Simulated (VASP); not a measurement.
# RbLaTa2O7 (P1) in VASP: notebook, part 2 of 2

VASP 6.6.1.

## 3. Single point, r2SCAN

POSCAR reads:

```
RbLaTa2O7
1.0
   -3.9494980000     -3.9494980000      0.0000000000
    3.9494980000     -3.9494980000      0.0000000000
    0.0000000000      0.0000000000     11.4276030000
Rb La Ta O
2 2 4 14
Direct
   -0.0420179982      0.4506775291      0.4874513054
    0.4420941598     -0.0712115818      0.5107107764
    0.0032155985      0.4787443873      0.0078231629
    0.4687431162     -0.0190657142      0.0071056021
    0.4924676503      0.4566909516      0.2028946928
    0.4985317121      0.4864542279      0.7964049854
   -0.0001012787     -0.0511710602      0.2304595286
   -0.0080010168     -0.0045575412      0.8129788898
    0.5095077906      0.5023929623      0.0065455547
    0.2486138745      0.2032156998      0.1593335015
    0.2224966312      0.7168379374      0.1468636949
    0.2810357164      0.2272567298      0.8632256476
    0.2209394713      0.7027981784      0.8691674011
    0.4749970756      0.4915561421      0.3529961620
    0.5650718142      0.4700723991      0.6423394302
   -0.0351437069     -0.0063045987     -0.0032815281
    0.7491458408      0.7476266604      0.1835905570
    0.7832134616      0.2431448250      0.2057561853
    0.7000763135      0.7897585972      0.8308654055
    0.7605017144      0.2902900571      0.8192531715
    0.0120901441     -0.0587543024      0.3783208080
    0.0988859850      0.0867831811      0.6610222634
```

INCAR.step1 reads:

```
SYSTEM = RbLaTa2O7
PREC = Accurate
ENCUT = 520
ISMEAR = -1
SIGMA = 0.05
LREAL = Auto
LASPH = .TRUE.
NELM = 100
NBANDS = 101
GGA = PE
ALGO = Normal
EDIFF = 1E-4
LWAVE = .TRUE.
LCHARG = .FALSE.
```

INCAR.step2 reads:

```
SYSTEM = RbLaTa2O7
PREC = Accurate
ENCUT = 520
EDIFF = 1E-7
ISMEAR = -1
SIGMA = 0.05
LREAL = Auto
LASPH = .TRUE.
NELM = 100
ALGO = Normal
ISIF = 2
LWAVE = .FALSE.
LCHARG = .TRUE.
METAGGA = R2SCAN
LMIXTAU = .TRUE.
LELF = .TRUE.
LVHAR = .TRUE.
NBANDS = 101
ISTART = 1
```

KPOINTS reads:

```
Automatic mesh
0
G
  2 2 1
  0 0 0
```

Potentials or basis: VASP PAW PBE potentials, release 64 (Rb_sv, La, Ta_pv, O).

On the command line:

```sh
$ cat potpaw_PBE.64/Rb_sv/POTCAR potpaw_PBE.64/La/POTCAR potpaw_PBE.64/Ta_pv/POTCAR potpaw_PBE.64/O/POTCAR > POTCAR
$ cp INCAR.step1 INCAR
$ mpirun -np 1 vasp_std > vasp.out
$ cp INCAR.step2 INCAR
$ mpirun -np 1 vasp_std > vasp.out
```

Run time: 11 min. Hardware: 1 thread of AMD EPYC 9R45 (Zen 5), shared host; peak memory 0.47 GiB.

The run converged. Its results:

```yaml
Free_energy: -432.1070 eV
Pressure: -4.3 GPa
Largest_force: 7.691 eV/Å
Band_gap_on_the_k_mesh: 2.76 eV
```

Forces in eV/Å, atoms in the order of the input:
```
Rb  -0.161  0.171  0.162
Rb  -0.161 -0.352  0.185
La   0.224  0.806 -0.023
La  -1.428  0.144 -0.380
Ta  -0.908 -0.934 -3.499
Ta   0.703 -0.648  0.882
Ta   1.963 -0.956 -7.374
Ta   0.122 -0.961 -0.581
O   -1.531 -0.597  1.268
O   -0.224 -1.089  1.301
O   -0.702 -0.599  2.083
O    0.457  1.117 -0.556
O    1.627 -0.598 -2.421
O    0.949  0.294  2.580
O    1.660  0.640 -0.236
O    0.881 -0.513 -0.724
O    0.231  1.874  0.183
O    0.821  0.615 -0.442
O   -0.376 -0.234 -0.955
O   -3.185 -0.272  1.661
O   -0.712 -0.054  4.745
O   -0.250  2.146  2.143
```

Stress tensor (GPa, compression positive):
```
-6.45  0.23  0.37
 0.23 -7.11 -4.00
 0.37 -4.00  0.71
```

Levels at points of the mesh, in eV from the valence-band top:
```
           k point  band 80  band 81  band 82  band 83  band 84  band 85  band 86  band 87  band 88  band 89
(0.00, 0.00, 0.00)    -0.32    -0.23    -0.15    -0.04     0.00     2.76     2.86     4.25     4.62     4.78
(0.50, 0.00, 0.00)    -0.45    -0.42    -0.31    -0.21    -0.04     3.58     3.71     4.10     4.37     4.50
(0.00, 0.50, 0.00)    -0.55    -0.38    -0.26    -0.16    -0.07     3.80     3.86     4.19     4.38     4.59
(0.50, 0.50, 0.00)    -0.55    -0.45    -0.35    -0.10     0.00     4.00     4.07     4.31     4.57     4.74
```

Caveat: the k points lie up to 0.56 Å⁻¹ apart; the PAW data sets were made with another functional, which shifts forces and pressure a little; spin-orbit coupling is left out, which moves the levels of the heavy elements.

## 4. Single point, r2SCAN

POSCAR reads:

```
RbLaTa2O7
1.0
   -3.9494980000     -3.9494980000      0.0000000000
    3.9494980000     -3.9494980000      0.0000000000
    0.0000000000      0.0000000000     11.4276030000
Rb La Ta O
2 2 4 14
Direct
   -0.0627041715      0.4432588648      0.4975759133
    0.4771112683     -0.0289783664      0.5145436011
    0.0004684140      0.4805800636      0.0067730739
    0.4910244289     -0.0513482979     -0.0013213620
    0.4996710974      0.4660465710      0.2108841198
    0.4826182973      0.4926955274      0.8102224062
   -0.0041397666     -0.0489555888      0.2210699829
   -0.0002025574      0.0118242875      0.8112199908
    0.5473986821      0.5483101903      0.0043141156
    0.3109002714      0.1856185267      0.1817353998
    0.2507660467      0.7187495727      0.1643214242
    0.2616914859      0.2404735994      0.8780144007
    0.2432587635      0.7426893241      0.8397561588
    0.5382456201      0.4966707161      0.3625869747
    0.4823397809      0.4945691832      0.6556930618
    0.0406507359     -0.0167489640      0.0106846554
    0.7638185916      0.7216106958      0.1803265304
    0.8151922092      0.2620586211      0.1836168092
    0.7144072487      0.8013803273      0.8270763344
    0.7661226819      0.2678315067      0.8350395092
    0.0139384803     -0.0327256780      0.3767019208
    0.0504747692      0.0121407835      0.6594996344
```

INCAR.step1 reads:

```
ALGO = Normal
EDIFF = 1E-4
ENCUT = 520
GGA = PE
ISMEAR = -1
LASPH = True
LCHARG = False
LREAL = Auto
LWAVE = True
NBANDS = 101
NELM = 60
PREC = Accurate
SIGMA = 0.05
```

INCAR.step2 reads:

```
ALGO = Normal
EDIFF = 1E-7
ENCUT = 520
ISIF = 2
ISMEAR = -1
ISTART = 1
LASPH = True
LCHARG = False
LMIXTAU = True
LREAL = Auto
LWAVE = False
METAGGA = R2SCAN
NBANDS = 101
NELM = 60
PREC = Accurate
SIGMA = 0.05
```

KPOINTS reads:

```
k-points
0
Gamma
  2 2 1
```

Potentials or basis: VASP PAW PBE potentials, release 64 (Rb_sv, La, Ta_pv, O).

On the command line:

```sh
$ cat potpaw_PBE.64/Rb_sv/POTCAR potpaw_PBE.64/La/POTCAR potpaw_PBE.64/Ta_pv/POTCAR potpaw_PBE.64/O/POTCAR > POTCAR
$ cp INCAR.step1 INCAR
$ mpirun -np 1 vasp_std > vasp.out
$ cp INCAR.step2 INCAR
$ mpirun -np 1 vasp_std > vasp.out
```

OUTCAR:

```text
EDIFF = 1E-7
   ENCUT = 520
   ISIF = 2
   ISMEAR = -1
   ISTART = 1
   LASPH = True
   LREAL = Auto
   METAGGA = R2SCAN
   NELM = 60
   PREC = Accurate

 ion  position               nearest neighbor table
   1  0.937  0.443  0.498-  14 2.73  21 3.03  22 3.10  15 3.13  21 3.26  15 3.55   2 3.69  14 3.71
                            22 3.73  18 3.79   2 3.92   2 4.01   5 4.09   7 4.20   2 4.22   7 4.26
   2  0.477  0.971  0.515-  22 2.91  21 3.03  15 3.11  14 3.19  15 3.34  21 3.39  14 3.43  22 3.61
                             1 3.69   1 3.92   1 4.01   1 4.22   7 4.30   6 4.31   8 4.32   7 4.43
   3  0.000  0.481  0.007-  12 2.47   9 2.56  18 2.58  11 2.64  20 2.64  17 2.74  13 2.76  16 2.79
                            16 2.82   8 3.44   6 3.51   7 3.59   5 3.64   5 3.64
[... 640 lines left out ...]
  external PRESSURE =     -25.2092829 kB  Pullay stress =       0.0000000 kB

 VOLUME and BASIS-vectors are now :
 -----------------------------------------------------------------------------
  energy-cutoff  :      520.00
  volume of cell :      356.51
      direct lattice vectors                 reciprocal lattice vectors
    -3.949498000 -3.949498000  0.000000000    -0.126598368 -0.126598368  0.000000000
     3.949498000 -3.949498000  0.000000000     0.126598368 -0.126598368  0.000000000
     0.000000000  0.000000000 11.427603000     0.000000000  0.000000000  0.087507415

 POSITION                                       TOTAL-FORCE (eV/Angst)
 -----------------------------------------------------------------------------------
     -1.95120     -5.45250      5.68610        -0.192247     -0.305399      0.179834
      1.95070     -5.71940      5.88000        -0.007579      0.171243      0.034527
      1.89620     -1.89990      0.07740         0.567392      0.362423      1.149363
      1.80740     -5.68600     11.41250         0.876174     -0.638109      1.465307
     -0.13280     -3.81410      2.40990        -0.905767     -0.693122     -1.564786
      0.03980     -3.85200      9.25890        -0.458038     -1.537922      0.711246
[... 14 lines left out ...]
      3.76520     -3.87530      4.30480        -0.150362      0.298557      0.302882
     -0.15140     -0.24730      7.53650         0.111897     -0.480183     -1.349762
 -----------------------------------------------------------------------------------
    total drift:                               -0.000250      0.001495     -0.001653

  FREE ENERGIE OF THE ION-ELECTRON SYSTEM (eV)
  ---------------------------------------------------
  free  energy   TOTEN  =      -433.5434417341 eV

  energy  without entropy=     -433.5434417340  energy(sigma->0) =     -433.54344173
```

OSZICAR.step1:

```text
N       E                     dE             d eps       ncg     rms          rms(c)
DAV:   1     0.247970608512E+04    0.24797E+04   -0.74868E+04   895   0.208E+03
DAV:   2     0.381488033950E+03   -0.20982E+04   -0.19688E+04   920   0.588E+02
DAV:   3    -0.131225861340E+03   -0.51271E+03   -0.45601E+03  1036   0.237E+02
DAV:   4    -0.224686697575E+03   -0.93461E+02   -0.91258E+02  1265   0.954E+01
DAV:   5    -0.228654309742E+03   -0.39676E+01   -0.39581E+01  1392   0.243E+01    0.714E+01
DAV:   6    -0.191442790148E+03    0.37212E+02   -0.27705E+02  1104   0.517E+01    0.290E+01
DAV:   7    -0.191219985121E+03    0.22281E+00   -0.29559E+01  1240   0.258E+01    0.154E+01
DAV:   8    -0.191228987419E+03   -0.90023E-02   -0.36856E+00  1368   0.793E+00    0.288E+00
DAV:   9    -0.191103865002E+03    0.12512E+00   -0.10283E+00  1360   0.388E+00    0.944E-01
DAV:  10    -0.191108602120E+03   -0.47371E-02   -0.26820E-01  1160   0.186E+00    0.736E-01
DAV:  11    -0.191101062976E+03    0.75391E-02   -0.71287E-02  1536   0.114E+00    0.349E-01
DAV:  12    -0.191101175671E+03   -0.11269E-03   -0.26497E-02  1232   0.551E-01    0.214E-01
DAV:  13    -0.191100519860E+03    0.65581E-03   -0.51036E-03  1296   0.293E-01    0.107E-01
DAV:  14    -0.191100511304E+03    0.85559E-05   -0.14659E-03  1088   0.129E-01    0.530E-02
DAV:  15    -0.191100499948E+03    0.11356E-04   -0.46355E-04   912   0.111E-01
   1 F= -.19110050E+03 E0= -.19110050E+03  d E =-.232561E-09
```

Run time: 10 min. Hardware: 1 thread of AMD EPYC 9R45 (Zen 5), shared host; peak memory 0.47 GiB.

What came out:

| Property | Result |
| --- | --- |
| Free energy | -433.5434 eV |
| Pressure | -2.5 GPa |
| Largest force | 3.533 eV/Å |
| Band gap on the k mesh | 2.69 eV |

Forces in eV/Å, atoms in the order of the input:
```
Rb  -0.192 -0.305  0.180
Rb  -0.008  0.171  0.035
La   0.567  0.362  1.149
La   0.876 -0.638  1.465
Ta  -0.906 -0.693 -1.565
Ta  -0.458 -1.538  0.711
Ta   0.847 -2.432 -2.419
Ta  -0.580  1.652  1.473
O   -1.134  1.080 -0.059
O    0.629 -0.259  0.138
O   -1.160  0.628  1.074
O    0.450 -1.113 -2.023
O   -0.150  0.782  0.284
O    0.538  0.574  1.267
O   -0.201  0.417 -0.880
O    0.743  1.236 -0.138
O    0.711 -0.350  0.196
O   -0.243  1.000 -0.241
O   -1.248  0.283 -0.133
O    0.958 -0.675  0.532
O   -0.150  0.299  0.303
O    0.112 -0.480 -1.350
```

Caveat: the k points lie up to 0.56 Å⁻¹ apart; the PAW data sets were made with another functional, which shifts forces and pressure a little; spin-orbit coupling is left out, which moves the levels of the heavy elements.

## 5. Overview

```csv
cell,gap on the mesh (eV),pressure (GPa),largest force (eV/Å)
"as given, atomic positions A",2.53,-2.2,14.20
"as given, atomic positions B",2.76,-4.3,7.69
"as given, atomic positions C",2.69,-2.5,3.53
```

Alike in all rows: task single point; level r2SCAN; potentials or basis VASP PAW PBE potentials, release 64 (Rb_sv, La, Ta_pv, O); no spin polarisation; k mesh 2 × 2 × 1; cutoff (eV) 520; smearing fermi-dirac 0.05 eV.

Caveats: all runs use coarse meshes; the PAW data sets were made with another functional, which shifts forces and pressure a little; spin-orbit coupling is left out, which moves the levels of the heavy elements.

Total energies depend on the potentials used, so only differences within one code and one set of settings carry meaning.
